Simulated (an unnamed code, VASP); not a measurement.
**BN in two plane-wave programs**

One calculation is typed for both programs; each brings its own data sets. How far apart do they land? The structure shown comes from an earlier run, which isn't shown and may have moved the atoms alone. Other levels of theory on this material are compared in a session of their own.

Method: plane waves, with VASP 6.6.1 beside it; PBEsol, in the unnamed code.

### Step 1. The starting structure

It takes space group P6_3/mmc (No. 194, hexagonal). Conventional cell: a = 2.504 Å, b = 2.504 Å, c = 7.019 Å, α = 90.00°, β = 90.00°, γ = 120.00°. B has 3 N at 1.45 Å nearest. Nearest to N lie 3 B at 1.45 Å. Farther neighbours and most contacts between anions are not listed.

### Step 2. The unnamed code: elastic constants, PBEsol

The unnamed code runs on its default PAW (the set named soft_2) files.

Elastic constants are differences of stresses under small strains, so they test the stress and the mesh.

input.yaml reads:

```yaml
crystal:
  lattice:
    - [2.5043577475, 0.0, 0.0]
    - [-1.2521788737, 2.1688374295, 0.0]
    - [0.0, 0.0, 7.0194305577]
  atoms:
    - { symbol: B, position: [0.3333333333, 0.6666666667, 0.25] }
    - { symbol: B, position: [0.6666666667, 0.3333333333, 0.75] }
    - { symbol: "N", position: [0.3333333333, 0.6666666667, 0.75] }
    - { symbol: "N", position: [0.6666666667, 0.3333333333, 0.25] }
kpoints:
  mp_grid: { grid: [9, 9, 4] }
hamiltonian:
  xc: pbesol
scf:
  occupations: { method: gaussian, width: 0.02 }
output:
  forces: true
  stress: true
  eigenvalues: true
elastic:
  mode: relaxed_ion
  stencil: two_point
```

On the command line:

```sh
> dft run input.yaml --threads 4 --pin off --max-ram 8192MiB --backend cpu --events-out ev --progress --plain --runs-dir out
```

Numbers of over 12 decimals in the logs are rounded to 6 here.

Log:

```text
Engine: dft, x86_64-unknown-linux-gnu
Pseudopotentials: kind: paw
Pseudopotential: B, paw, valence charge 3, recommended cutoff 420 eV (normal), B.paw
Pseudopotential: N, paw, valence charge 5, recommended cutoff 420 eV (normal), N.paw
Functional definition: PBEsol
  exchange = pbesol_x
  correlation = pbesol_c
Crystal: 4 atoms, lattice volume = 38.126 Å³
Basis set: ecut = 420 eV, 761 PW (Γ), exchange–correlation on 36×36×96 points (8 copies of the dense FFT grid, shifted against one another)
Bands: 12, of which v1, the nominal top of the filled ones, is band 8 counted from 1 (7 counted from 0)
Symmetry: 24 space group operations
Space group: P63/mmc (ITA 194), of the structure as read, at distance tolerance 3.4e-5 Å
k-points: 36 of 324
Non-local potential: B, projectors of the file, l = 0: 2, l = 1: 2, l = 2: 1
Non-local potential: N, projectors of the file, l = 0: 2, l = 1: 2, l = 2: 1
PAW form: soft (Blöchl's): semilocal exchange-correlation on the pseudo side does not see the compensation charge
PAW frozen core: B, regenerated for the run's functional, and the local potential with it (the file was generated under x = pbe(κ = 0.804, μ = 0.219515), c = pbe(β = 0.066725))
PAW frozen core: N, regenerated for the run's functional, and the local potential with it (the file was generated under x = pbe(κ = 0.804, μ = 0.219515), c = pbe(β = 0.066725))
PAW one-centre angular grid: B, 110 points (default); XC on 64 Gauss nodes
PAW one-centre angular grid: N, 110 points (default); XC on 64 Gauss nodes
Initial density: superposition of atomic densities (neutral atoms: chi_scale 0, normalization atom), corrected by the library's trained network
Initial wavefunctions: pseudopotential atomic-orbital guess
Functional: x = pbesol(κ = 0.804, μ = 0.123457), c = pbesol(β = 0.046)
SCF iter   1: F=—  HF=-1067.565245 eV  |F-HF|=—  |Δ(HF+E_count)|=         —  Δρ=8.60e-3  dr2=2.47e-2  ethr=1.77e-3  ⟨swp⟩=6.3  Hψ=2745  notcnv=0
preconditioner: auto → none  [insulator: Δε(μ)=4.274 eV  Ē_g=15.562 eV  σ=0.020 eV  W_gap=1.00  n_scr=4 (ndim 8)  ℏωp=24.1 eV  f_vac=0.049  D(μ)=0.00/eV (n_scr^D=0)  ε∞_Penn≈3.4]
SCF iter   2: F=—  HF=-1067.559267 eV  |F-HF|=—  |Δ(HF+E_count)|=   5.98e-3  Δρ=3.07e-3  dr2=2.47e-3  ethr=1.54e-4  ⟨swp⟩=2.6  Hψ=1096  notcnv=0
SCF iter   3: F=—  HF=-1067.558670 eV  |F-HF|=—  |Δ(HF+E_count)|=   5.97e-4  Δρ=8.79e-4  dr2=1.53e-4  ethr=1.54e-5  ⟨swp⟩=2.0  Hψ=794  notcnv=0
SCF iter   4: F=—  HF=-1067.558751 eV  |F-HF|=—  |Δ(HF+E_count)|=   8.09e-5  Δρ=1.32e-4  dr2=2.51e-6  ethr=9.59e-7  ⟨swp⟩=2.7  Hψ=751  notcnv=0
SCF iter   5: F=—  HF=-1067.558776 eV  |F-HF|=—  |Δ(HF+E_count)|=   2.53e-5  Δρ=1.42e-5  dr2=2.67e-8  ethr=1.57e-8  ⟨swp⟩=2.5  Hψ=672  notcnv=0
SCF iter   6: F=—  HF=-1067.558775 eV  |F-HF|=—  |Δ(HF+E_count)|=   1.22e-6  Δρ=1.26e-6  dr2=2.26e-10  ethr=1.67e-10  ⟨swp⟩=2.0  Hψ=696  notcnv=0
SCF iter   7: F=—  HF=-1067.558775 eV  |F-HF|=—  |Δ(HF+E_count)|=   1.31e-9  Δρ=1.23e-7  dr2=4.00e-12  ethr=1.41e-12  ⟨swp⟩=2.1  Hψ=716  notcnv=0
SCF iter   8: F=-1067.558775 eV  HF=-1067.558775 eV  |F-HF|=2.27e-13  |Δ(HF+E_count)|=  1.11e-11  Δρ=7.32e-9  dr2=1.45e-14  ethr=1.00e-12  ⟨swp⟩=5.1  Hψ=1655  notcnv=0
SCF 1 converged in 8 iterations: F = -1067.558775 eV  dr2 = 1.45e-14
  greatest PAW one-centre occupation: 0.795 electrons in one spin orbital (limit 2), on the N atom at site 3 (counted from 0), in its partial waves of l = 0
Crystal: 4 atoms, lattice volume = 38.050 Å³
Basis set: ecut = 420 eV, 745 PW (Γ), exchange–correlation on 36×36×96 points (8 copies of the dense FFT grid, shifted against one another)
Symmetry: 8 space group operations
k-points: 75 of 324
Initial density: handed on by an earlier stage of this run
Initial wavefunctions: pseudopotential atomic-orbital guess (no wavefunctions were taken with the density)
iter 1 solved again at ethr=3.56e-6 eV; its pass at ethr=3.10e-3 eV (dr2=5.70e-4 eV) is discarded
SCF iter   1: F=—  HF=-1067.558669 eV  |F-HF|=—  |Δ(HF+E_count)|=         —  Δρ=1.69e-3  dr2=6.67e-4  ethr=3.56e-6  ⟨swp⟩=2.1  Hψ=7430  notcnv=0
preconditioner: auto → none  [insulator: Δε(μ)=4.366 eV  Ē_g=15.640 eV  σ=0.020 eV  W_gap=1.00  n_scr=4 (ndim 8)  ℏωp=24.1 eV  f_vac=0.041  D(μ)=0.00/eV (n_scr^D=0)  ε∞_Penn≈3.4]
[...]
relax step   1: F+E_penalty+E_count = -1067.55879927 eV  Δ(F+E_penalty+E_count) = +0.000e0 eV  max|allowed force component| = 4.493e-6 eV/Å  Δτ_max = 0.0000 Å  (8 SCF iters, accepted)
[...]
SCF 14 converged in 9 iterations: F = -1067.558799 eV  dr2 = 1.29e-14
[...]
SCF 15 converged in 8 iterations: F = -1067.558799 eV  dr2 = 2.33e-14
relax step   1: F+E_penalty+E_count = -1067.55879927 eV  Δ(F+E_penalty+E_count) = +0.000e0 eV  max|allowed force component| = 4.496e-6 eV/Å  Δτ_max = 0.0000 Å  (8 SCF iters, accepted)
iter 1 solved again at ethr=1.00e-12 eV; its pass at ethr=3.10e-3 eV (dr2=6.56e-11 eV) is discarded
SCF iter   1: F=—  HF=-1067.558777 eV  |F-HF|=—  |Δ(HF+E_count)|=         —  Δρ=8.85e-7  dr2=7.06e-11  ethr=1.00e-12  ⟨swp⟩=2.4  Hψ=8536  notcnv=0
SCF iter   2: F=—  HF=-1067.558799 eV  |F-HF|=—  |Δ(HF+E_count)|=   2.22e-5  Δρ=4.98e-7  dr2=3.35e-11  ethr=4.41e-13 (applied; sched 1.00e-12)  ⟨swp⟩=3.0  Hψ=2580  notcnv=0
SCF iter   3: F=—  HF=-1067.558799 eV  |F-HF|=—  |Δ(HF+E_count)|=  3.59e-11  Δρ=3.08e-7  dr2=8.92e-12  ethr=2.09e-13 (applied; sched 1.00e-12)  ⟨swp⟩=2.1  Hψ=1776  notcnv=0
SCF iter   4: F=—  HF=-1067.558799 eV  |F-HF|=—  |Δ(HF+E_count)|=  1.61e-11  Δρ=2.24e-7  dr2=4.58e-12  ethr=5.58e-14 (applied; sched 1.00e-12)  ⟨swp⟩=1.0  Hψ=1140  notcnv=0
SCF iter   5: F=—  HF=-1067.558799 eV  |F-HF|=—  |Δ(HF+E_count)|=  1.32e-11  Δρ=1.30e-7  dr2=1.52e-12  ethr=2.86e-14 (applied; sched 1.00e-12)  ⟨swp⟩=2.0  Hψ=1294  notcnv=0
SCF iter   6: F=—  HF=-1067.558799 eV  |F-HF|=—  |Δ(HF+E_count)|=  2.50e-12  Δρ=1.09e-7  dr2=1.08e-12  ethr=9.48e-15 (applied; sched 1.00e-12)  ⟨swp⟩=1.0  Hψ=1140  notcnv=0
SCF iter   7: F=—  HF=-1067.558799 eV  |F-HF|=—  |Δ(HF+E_count)|=  2.27e-12  Δρ=7.80e-8  dr2=5.47e-13  ethr=6.72e-15 (applied; sched 1.00e-12)  ⟨swp⟩=1.6  Hψ=1214  notcnv=0
SCF iter   8: F=—  HF=-1067.558799 eV  |F-HF|=—  |Δ(HF+E_count)|=  2.27e-12  Δρ=3.75e-8  dr2=1.27e-13  ethr=3.42e-15 (applied; sched 1.00e-12)  ⟨swp⟩=2.2  Hψ=1435  notcnv=0
SCF iter   9: F=-1067.558799 eV  HF=-1067.558799 eV  |F-HF|=2.27e-13  |Δ(HF+E_count)|=  4.55e-13  Δρ=1.30e-8  dr2=1.57e-14  ethr=1.00e-12  ⟨swp⟩=4.0  Hψ=3467  notcnv=0
SCF 16 converged in 9 iterations: F = -1067.558799 eV  dr2 = 1.57e-14
SCF converged after 8 iterations
Free energy (F): -1067.558775 eV
Harris-Foulkes:  -1067.558775 eV  (|F-HF|=2.27e-13)
Internal energy: -1067.558775 eV  (E = F + TS)
E sigma→0 (E₀):  -1067.558775 eV
Fermi energy:    6.281521 eV
--- Per-component energies (eV) ---
  E_band       = -48.320975
  E_kinetic    = 365.377850
  E_local      = -748.910197  (includes V_loc(G=0)·N_el)
  E_nonlocal   = 115.977933
  E_hartree    = 246.189600
  E_xc         = -182.343364
  E_vxc        = -227.207006  (∫ρ·V_xc dr)
  E_paw        = -397.849051  (= ΣΔE_a)
  E_vpaw       = -45.938952  (= ΣTr[D̂ρ^β])
  E_aug_tail   = 0.000196  (compensation charges beyond the density's cutoff)
  E_ewald      = -466.087361
  E_core_change = 0.085620  (= ΣΔE_core)
  E_smearing   = -0.000000  (= −TS)
  E_closure    = 0.000000  (closes the sum)
  Σ components = -1067.558775   (vs F -1067.558775, Δ=0.00e0)
--- Forces (eV/Å), atoms counted from 1 ---
  atom   1  B      0.00000000    -0.00000000    -0.00000000
  atom   2  B     -0.00000000     0.00000000     0.00000000
  atom   3  N     -0.00000000    -0.00000000     0.00000000
  atom   4  N     -0.00000000     0.00000000    -0.00000000
  max |Σ_I F_I| component: 1.85e-17 eV/Å
--- Stress (GPa, compression-positive) ---
       -0.004963      -0.000000       0.000000
       -0.000000      -0.004963       0.000000
        0.000000       0.000000       0.028598
  P = ⅓ Tr σ = 0.0062 GPa (0.062 kbar)
--- Band table (eV; the first three rows and the last of 36) ---
  k-point 0: bands = [... 4 lower, 2.7836, 2.7836, 2.8040, 2.8040, 8.8601, 13.6059, 15.6313, 15.6313]
  k-point 1: bands = [... 4 lower, 2.7870, 2.7870, 2.8017, 2.8017, 9.4618, 12.6756, 15.6429, 15.6429]
  k-point 2: bands = [... 4 lower, 2.7944, 2.7944, 2.7944, 2.7944, 10.9531, 10.9531, 15.6708, 15.6708]
  k-point 35: bands = [... 4 lower, -3.0357, -3.0357, 4.0923, 4.0923, 8.6943, 8.6943, 15.8973, 15.8973]
--- Elastic constants: 3 strain directions × 2 members + reference (group order 24) ---
  dense FFT box of the reference and of every strained cell: 18×18×48
  strains applied: 11, 33, 23; error gains: componentwise 1.00 (the most a stress slope's error grows in a printed constant), spectral 1.41 (1 for all six strains in a standard setting)
  C = ∂σ_k/∂η_j (tension-positive GPa; Voigt order 11 22 33 23 13 12):
       830.202    194.738      1.482     -0.000      0.000      0.000
       194.738    830.202      1.482     -0.000      0.000     -0.000
         1.716      1.716      9.704     -0.000      0.000      0.000
         0.000     -0.000      0.000      2.894      0.000     -0.000
         0.000      0.000     -0.000     -0.000      2.894      0.000
         0.000      0.000      0.000     -0.000      0.000    317.732
  reference stress σ⁰ (GPa):      0.005      0.005     -0.029     -0.000     -0.000      0.000
  C* (energy form; C + prestress term) asymmetry max|C*_kj − C*_jk| = 2.007e-1 GPa — a small one proves nothing (zero by symmetry where the batch's group is 432, −43m or m−3m); a large one is finite-difference/SCF noise where every solve meets its electron count
  moduli (Voigt/Reuss/Hill, GPa): K = 229.55/9.58/119.57   G = 162.85/5.98/84.41   E = 205.00   ν = 0.214
  mechanically stable: yes (min eigenvalue of sym C = 2.89 GPa)
  strain η (Voigt 11):  stress-route row diagonal C_11 = 830.20 GPa, energy-path curvature d²(F+E_count+ΔE)/dδ²/Ω₀ = 830.55 GPa
         δ    σ_11 (GPa)             F (eV)   n_scf  n_hpsi   n_pw
    -2.000e-3      -1.6638       -1067.5584418       8   17747    756   relax 4 steps, max|allowed force component| 4.66e-5 eV/Å
     2.000e-3       1.6570       -1067.5583648       8   18178    761   relax 3 steps, max|allowed force component| 9.55e-8 eV/Å
  strain η (Voigt 33):  stress-route row diagonal C_33 = 9.70 GPa, energy-path curvature d²(F+E_count+ΔE)/dδ²/Ω₀ = 8.78 GPa
         δ    σ_33 (GPa)             F (eV)   n_scf  n_hpsi   n_pw
    -2.000e-3      -0.0499       -1067.5587979       7    8945    761   relax 0 steps, max|allowed force component| 4.19e-16 eV/Å
     2.000e-3      -0.0111       -1067.5587737       6    7937    761   relax 0 steps, max|allowed force component| 7.92e-16 eV/Å
  strain η (Voigt 23):  stress-route row diagonal C_44 = 2.89 GPa, energy-path curvature d²(F+E_count+ΔE)/dδ²/Ω₀ = 2.69 GPa
         δ    σ_23 (GPa)             F (eV)   n_scf  n_hpsi   n_pw
    -2.000e-3      -0.0058       -1067.5587993       9   23917    761   relax 1 steps, max|allowed force component| 4.49e-6 eV/Å
     2.000e-3       0.0058       -1067.5587993       9   23864    761   relax 1 steps, max|allowed force component| 4.50e-6 eV/Å
```

Wall time 8.9 s (4 threads of Intel Xeon Platinum 8259CL at 2.50GHz (Skylake/Cascade Lake), shared host); peak memory 0.41 GiB.

[end of part 1 of 2]

[Lines on the potential files, build, host, timing and source positions are cut from VASP's logs without a mark.]

[Logs are printed without paths, hosts, clocks, repeated set-up lines and the standing remarks that a program may print on its own settings, such as how far it seeks lower states.]

[Hosts, paths, dates, database ids (printed as entryN), source tags and the programs' standing remarks are cut or masked in the printed files.]

[VASP runs that did not converge can be left out without a line of their own.]
